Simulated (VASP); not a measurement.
# RbLuO2 (R-3m) in VASP: relaxation of the atoms with r2SCAN

Aim: the relaxation of the atoms of RbLuO2 with r2SCAN.

All numbers are computed with VASP 6.6.1; they aren't measurements. Logs are shortened: lines on timing, memory, paths and dates and some standing lists are left out, and cuts for length are marked.

### Step 1. The cell of the first run

Symmetry: R-3m, No. 166, trigonal system. The conventional cell has a = 3.467 Å, b = 3.467 Å, c = 19.845 Å, α = 90.00°, β = 90.00°, γ = 120.00°. Within 3.9 Å of Rb (site symmetry -3m) lie 6 O at 2.94 Å and 6 Rb at 3.47 Å and 6 Lu at 3.87 Å. Lu (site symmetry -3m) has 6 O at 2.31 Å within 3.1 Å. O (site symmetry 3m) has 3 Lu at 2.31 Å and 3 Rb at 2.94 Å and 3 O at 3.05 Å within 3.1 Å.

### Step 2. Relaxation of the atoms, r2SCAN

The input, POSCAR:

```
RbLuO2
1.0
    1.7335288200      1.0008533300      6.6149811800
   -1.7335288200      1.0008533300      6.6149811800
    0.0000000000     -2.0017066600      6.6149811800
Rb Lu O
1 1 2
Direct
    0.0000000000      0.0000000000      0.0000000000
    0.5000000000      0.5000000000      0.5000000000
    0.2246154200      0.2246154200      0.2246154200
    0.7753845800      0.7753845800      0.7753845800
```

The input, INCAR.step1:

```
PREC     = Accurate       # precision mode
ENCUT    = 520            # plane-wave cutoff, eV
ISMEAR   = -1             # smearing method
SIGMA    = 0.02           # smearing width, eV
LREAL    = F              # projectors in reciprocal space
LASPH    = T              # aspherical terms in the spheres
NELM     = 60             # most SCF steps
GGA      = PE             # functional
ALGO     = Normal         # electronic algorithm
EDIFF    = 1E-4           # SCF threshold, eV
LWAVE    = T              # write WAVECAR
LCHARG   = F              # write CHGCAR
KPAR     = 4
```

The input, INCAR.step2:

```
PREC     = Accurate       # precision mode
ENCUT    = 520            # plane-wave cutoff, eV
EDIFF    = 1E-6           # SCF threshold, eV
ISMEAR   = -1             # smearing method
SIGMA    = 0.02           # smearing width, eV
LREAL    = F              # projectors in reciprocal space
LASPH    = T              # aspherical terms in the spheres
NELM     = 60             # most SCF steps
ALGO     = Normal         # electronic algorithm
ISIF     = 2              # what is computed and relaxed
LWAVE    = F              # write WAVECAR
LCHARG   = F              # write CHGCAR
METAGGA  = R2SCAN         # meta-GGA
LMIXTAU  = T            
IBRION   = 2              # ionic algorithm
NSW      = 50             # ionic steps
EDIFFG   = -0.01          # ionic threshold
ISTART   = 1            
KPAR     = 4
```

The input, KPOINTS:

```
regular mesh
0
Gamma
  10 10 10
```

Potentials or basis: VASP PAW PBE potentials, release 64 (Rb_sv, Lu, O).

On the command line:

```bash
> cat potpaw_PBE.64/Rb_sv/POTCAR potpaw_PBE.64/Lu/POTCAR potpaw_PBE.64/O/POTCAR > POTCAR
> cp INCAR.step1 INCAR
> mpirun -np 4 vasp_std > vasp.out
> cp INCAR.step2 INCAR
> mpirun -np 4 vasp_std > vasp.out
```

OUTCAR:

```text
PREC = Accurate
   ENCUT = 520
   EDIFF = 1E-6
   ISMEAR = -1
   LREAL = F
   LASPH = T
   NELM = 60
   ISIF = 2
   METAGGA = R2SCAN
   IBRION = 2
   NSW = 50
   EDIFFG = -0.01
   ISTART = 1

 ion  position               nearest neighbor table
   1  0.000  0.000  0.000-   4 2.94   3 2.94   4 2.94   4 2.94   3 2.94   3 2.94   2 3.87   2 3.87
                             2 3.87   2 3.87   2 3.87   2 3.87
   2  0.500  0.500  0.500-   3 2.31   4 2.31   3 2.31   3 2.31   4 2.31   4 2.31   1 3.87   1 3.87
                             1 3.87   1 3.87   1 3.87   1 3.87
   3  0.225  0.225  0.225-   2 2.31   2 2.31   2 2.31   1 2.94   1 2.94   1 2.94
   4  0.775  0.775  0.775-   2 2.31   2 2.31   2 2.31   1 2.94   1 2.94   1 2.94

  LATTYP: Found a trigonal (rhomboedric) cell.
 ALAT       =     6.9112086909
 COS(alpha) =     0.8741700241

  Lattice vectors:

 A1 = (   1.7335288200,   1.0008533300,   6.6149811800)
 A2 = (  -1.7335288200,   1.0008533300,   6.6149811800)
 A3 = (   0.0000000000,  -2.0017066600,   6.6149811800)

Analysis of symmetry for initial positions (statically):
=====================================================================
 Subroutine PRICEL returns:
 Original cell was already a primitive cell.

 Routine SETGRP: Setting up the symmetry group for a
 trigonal (rhombohedral) supercell.

 Subroutine GETGRP returns: Found 12 space group operations
 (whereof 12 operations were pure point group operations)
 out of a pool of 12 trial point group operations.

The static configuration has the point symmetry D_3d.

Analysis of symmetry for dynamics (positions and initial velocities):
=====================================================================
 Subroutine PRICEL returns:
 Original cell was already a primitive cell.

 Routine SETGRP: Setting up the symmetry group for a
 trigonal (rhombohedral) supercell.

 Subroutine GETGRP returns: Found 12 space group operations
 (whereof 12 operations were pure point group operations)
 out of a pool of 12 trial point group operations.

The dynamic configuration has the point symmetry D_3d.

 Subroutine INISYM returns: Found 12 space group operations
 (whereof 12 operations are pure point group operations),
 and found     1 'primitive' translations

----------------------------------------------------------------------------------------

                                     Primitive cell

  volume of cell :      68.8623

  direct lattice vectors                    reciprocal lattice vectors
     1.733528820  1.000853330  6.614981180     0.288429009  0.166524566  0.050390670
    -1.733528820  1.000853330  6.614981180    -0.288429009  0.166524566  0.050390670
     0.000000000 -2.001706660  6.614981180     0.000000000 -0.333049133  0.050390670

  length of vectors
     6.911208691  6.911208691  6.911208691     0.336839642  0.336839642  0.336839642

  position of ions in fractional coordinates (direct lattice)
     0.000000000  0.000000000  0.000000000
     0.500000000  0.500000000  0.500000000
     0.224615420  0.224615420  0.224615420
     0.775384580  0.775384580  0.775384580

  ion indices of the primitive-cell ions
   primitive index   ion index
                 1           1
                 2           2
                 3           3
                 4           4

----------------------------------------------------------------------------------------

 KPOINTS: regular mesh

Automatic generation of k-mesh.
 Grid dimensions read from file:
 generate k-points for:   10   10   10

 Generating k-lattice:

  Cartesian coordinates                     Fractional coordinates (reciprocal lattice)
     0.028842901  0.016652457  0.005039067     0.100000000  0.000000000  0.000000000
    -0.028842901  0.016652457  0.005039067     0.000000000  0.100000000  0.000000000
     0.000000000 -0.033304913  0.005039067     0.000000000  0.000000000  0.100000000

  Length of vectors
     0.033683964  0.033683964  0.033683964

  Shift w.r.t. Gamma in fractional coordinates (k-lattice)
     0.000000000  0.000000000  0.000000000

 Subroutine IBZKPT returns following result:
 ===========================================

 Found    116 irreducible k-points:

 Following reciprocal coordinates:
            Coordinates               Weight
  0.000000  0.000000  0.000000      1.000000
  0.100000  0.000000  0.000000      6.000000
  0.200000  0.000000  0.000000      6.000000
  0.300000  0.000000 -0.000000      6.000000
  0.400000  0.000000  0.000000      6.000000
  0.500000  0.000000 -0.000000      3.000000
[... 16 lines left out ...]
  0.300000  0.300000 -0.000000      6.000000
  0.400000  0.300000  0.000000     12.000000
 [... further k-points ...]
   k-points           NKPTS =    116   k-points in BZ     NKDIM =    116   number of bands    NBANDS=     27
   number of dos      NEDOS =    301   number of ions     NIONS =      4
   total plane-waves  NPLWV = 157464
   dimension x,y,z NGX =    54 NGY =   54 NGZ =   54
   dimension x,y,z NGXF=   108 NGYF=  108 NGZF=  108
   ions per type =               1   1   2
   NGX,Y,Z   is equivalent  to a cutoff of  12.99, 12.99, 12.99 a.u.
   NGXF,Y,Z  is equivalent  to a cutoff of  25.98, 25.98, 25.98 a.u.
 SYSTEM =  unknown system
   PREC   = accura    normal or accurate (medium, high low for compatibility)
   ISTART =      1    job   : 0-new  1-cont  2-samecut
   ICHARG =      0    charge: 1-file 2-atom 10-const
   ISPIN  =      1    spin polarized calculation?
   LNONCOLLINEAR =      F non collinear calculations
   LSORBIT =      F    spin-orbit coupling
   LASPH  =      T    aspherical Exc in radial PAW
   ENCUT  =  520.0 eV  38.22 Ry    6.18 a.u.  12.85 12.85 12.85*2*pi/ulx,y,z
   NELM   =     60;   NELMIN=  2; NELMDL=  0     # of ELM steps
   EDIFF  = 0.1E-05   stopping-criterion for ELM
   LREAL  =      F    real-space projection
   EDIFFG = -.1E-01   stopping-criterion for IOM
   NSW    =     50    number of steps for IOM
   IBRION =      2    ionic relax: 0-MD 1-quasi-New 2-CG
   NFREE  =      1    steps in history (QN), initial steepest desc. (CG)
   ISIF   =      2    stress and relaxation
   ISYM   =      2    0-nonsym 1-usesym 2-fastsym
   POTIM  = 0.5000    time-step for ionic-motion
   TEBEG  =    0.0;   TEEND  =   0.0 temperature during run
   PSTRESS=    0.0 pullay stress
   NELECT =      46.0000    total number of electrons
   NUPDOWN=      -1.0000    fix difference up-down
   EMIN   =  10.00;   EMAX   =-10.00  energy-range for DOS
   EFERMI =   0.00;   METHOD = LEGACY
   ISMEAR =    -1;   SIGMA  =   0.02  broadening in eV -4-tet -1-fermi 0-gaus
   EFERMI_NEDOS =   21; number of points for ismear=-14 and -15
   IALGO  =     38    algorithm
   IMIX   =      4    mixing-type and parameters
     AMIX     =   0.40;   BMIX     =  1.00
     AMIX_MAG =   1.60;   BMIX_MAG =  1.00
  volume/ion in A,a.u.               =      17.22       116.18
  Fermi-wavevector in a.u.,A,eV,Ry     =   1.431090  2.704368 27.864989  2.048019
  Thomas-Fermi vector in A             =   2.550864
   LORBIT       =      0    0 simple, 1 ext, 2 COOP (PROOUT), +10 PAW based schemes
   METAGGA = R2SCAN    functional components
   LHFCALC =     F    Hartree Fock is set to
   AEXX    =    0.0000 exact exchange contribution
   IVDW    =     0    specifies the selected vdW correction
   LEPSILON=     F    determine dielectric tensor
   LRPA    =     F    only Hartree local field effects (RPA)
 conjugate gradient relaxation of ions
 non-spin polarized calculation
  energy-cutoff  :      520.00
  volume of cell :       68.86
 maximum number of plane-waves:      1891
 NGX is ok and might be reduce to    54
   NGX = 25   NGY = 25   NGZ = 25

--------------------------------------- Ionic step        1  -------------------------------------------

 number of electron      46.0000000 magnetization

 Free energy of the ion-electron system (eV)
  ---------------------------------------------------
  ext. energy  EPLUGINS =         0.00000000
  ---------------------------------------------------
  free energy    TOTEN  =       -75.71311635 eV

  energy without entropy =      -75.71311635  energy(sigma->0) =      -75.71311635

------------------------ aborting loop because EDIFF is reached ----------------------------------------

  FORCE on cell =-STRESS in cart. coord.  units (eV):
  Direction    XX          YY          ZZ          XY          YZ          ZX
  --------------------------------------------------------------------------------------
  -------------------------------------------------------------------------------------
  Total       -2.2187749     -2.2187749     -2.0295336     -0.0000000      0.0000000      0.0000000
  in kB      -51.6229071    -51.6229070    -47.2199428     -0.0000000      0.0000000      0.0000000
  external PRESSURE =     -50.1552523 kB  Pullay stress =       0.0000000 kB
[... 61 lines left out ...]
  energy  without entropy=      -75.7185304965  energy(sigma->0) =      -75.71853050

--------------------------------------- Ionic step        3  -------------------------------------------

 number of electron      46.0000004 magnetization

 Free energy of the ion-electron system (eV)
  ---------------------------------------------------
  ext. energy  EPLUGINS =         0.00000000
  ---------------------------------------------------
  free energy    TOTEN  =       -75.71920552 eV

  energy without entropy =      -75.71920552  energy(sigma->0) =      -75.71920552

 E-fermi :   1.4485     XC(G=0): -10.8773

 val. band max:        0.8593128355   @ k =   0.0000   0.0000   0.0000
 cond. band min:       4.5941436596   @ k =   0.0000   0.0000   0.0000
 fundamental gap:      3.7348308241
 Fermi energy:         1.4484624965

 k-point     1 :       0.0000    0.0000    0.0000
  band No.  band energies     occupation
      1     -54.0140      2.00000
      2     -26.3018      2.00000
      3     -24.3712      2.00000
      4     -23.8477      2.00000
      5     -23.8477      2.00000
      6     -16.2023      2.00000
[... 709 lines left out ...]
     26       8.0375      0.00000
     27       8.4503      0.00000

 [... further k-points ...]

------------------------ aborting loop because EDIFF is reached ----------------------------------------

  FORCE on cell =-STRESS in cart. coord.  units (eV):
  Direction    XX          YY          ZZ          XY          YZ          ZX
  --------------------------------------------------------------------------------------
  -------------------------------------------------------------------------------------
  Total       -1.9501437     -1.9501437     -1.6683810      0.0000000      0.0000000      0.0000000
  in kB      -45.3728257    -45.3728256    -38.8172219      0.0000000      0.0000000      0.0000000
  external PRESSURE =     -43.1876244 kB  Pullay stress =       0.0000000 kB
[... 19 lines left out ...]
  FREE ENERGIE OF THE ION-ELECTRON SYSTEM (eV)
  ---------------------------------------------------
  free  energy   TOTEN  =       -75.7192055191 eV

  energy  without entropy=      -75.7192055191  energy(sigma->0) =      -75.71920552

 reached required accuracy - stopping structural energy minimisation
```

It took 20 min on 4 MPI ranks of AMD EPYC 9R45 (Zen 5), shared host; peak memory 0.63 GiB.

Results:

```
Free energy               : -75.7192 eV
Energy gained by relaxing : 1.5 meV/atom
Ionic steps               : 3
Pressure after relaxing   : -4.3 GPa
Band gap on the k mesh    : 3.73 eV
```

Forces in eV/Å, atoms in the order of the input:
```
Rb   0.000  0.000  0.000
Lu   0.000  0.000  0.000
O    0.000  0.000  0.002
O    0.000  0.000 -0.002
```

Stress tensor (GPa, compression positive):
```
-4.54  0.00  0.00
 0.00 -4.54  0.00
 0.00  0.00 -3.88
```

Step by step:
| step | energy change (eV) | largest force (eV/Å) | pressure (GPa) |
| --- | --- | --- | --- |
| 1 | 0.0000 | 0.2967 | -5.02 |
| 2 | -0.0054 | 0.1107 | -4.55 |
| 3 | -0.0061 | 0.0023 | -4.32 |

Final structure:
```xyz
4
Lattice="1.7335 1.0009 6.6150 -1.7335 1.0009 6.6150 0.0000 -2.0017 6.6150" Properties=species:S:1:pos:R:3 pbc="T T T"
Rb    0.0000    0.0000    0.0000
Lu    0.0000    0.0000    9.9225
O     0.0000    0.0000    4.4346
O     0.0000    0.0000   15.4103
```

Caveat: the PAW data sets were made with another functional, which shifts forces and pressure a little; spin-orbit coupling is left out, which moves the levels of the heavy elements.
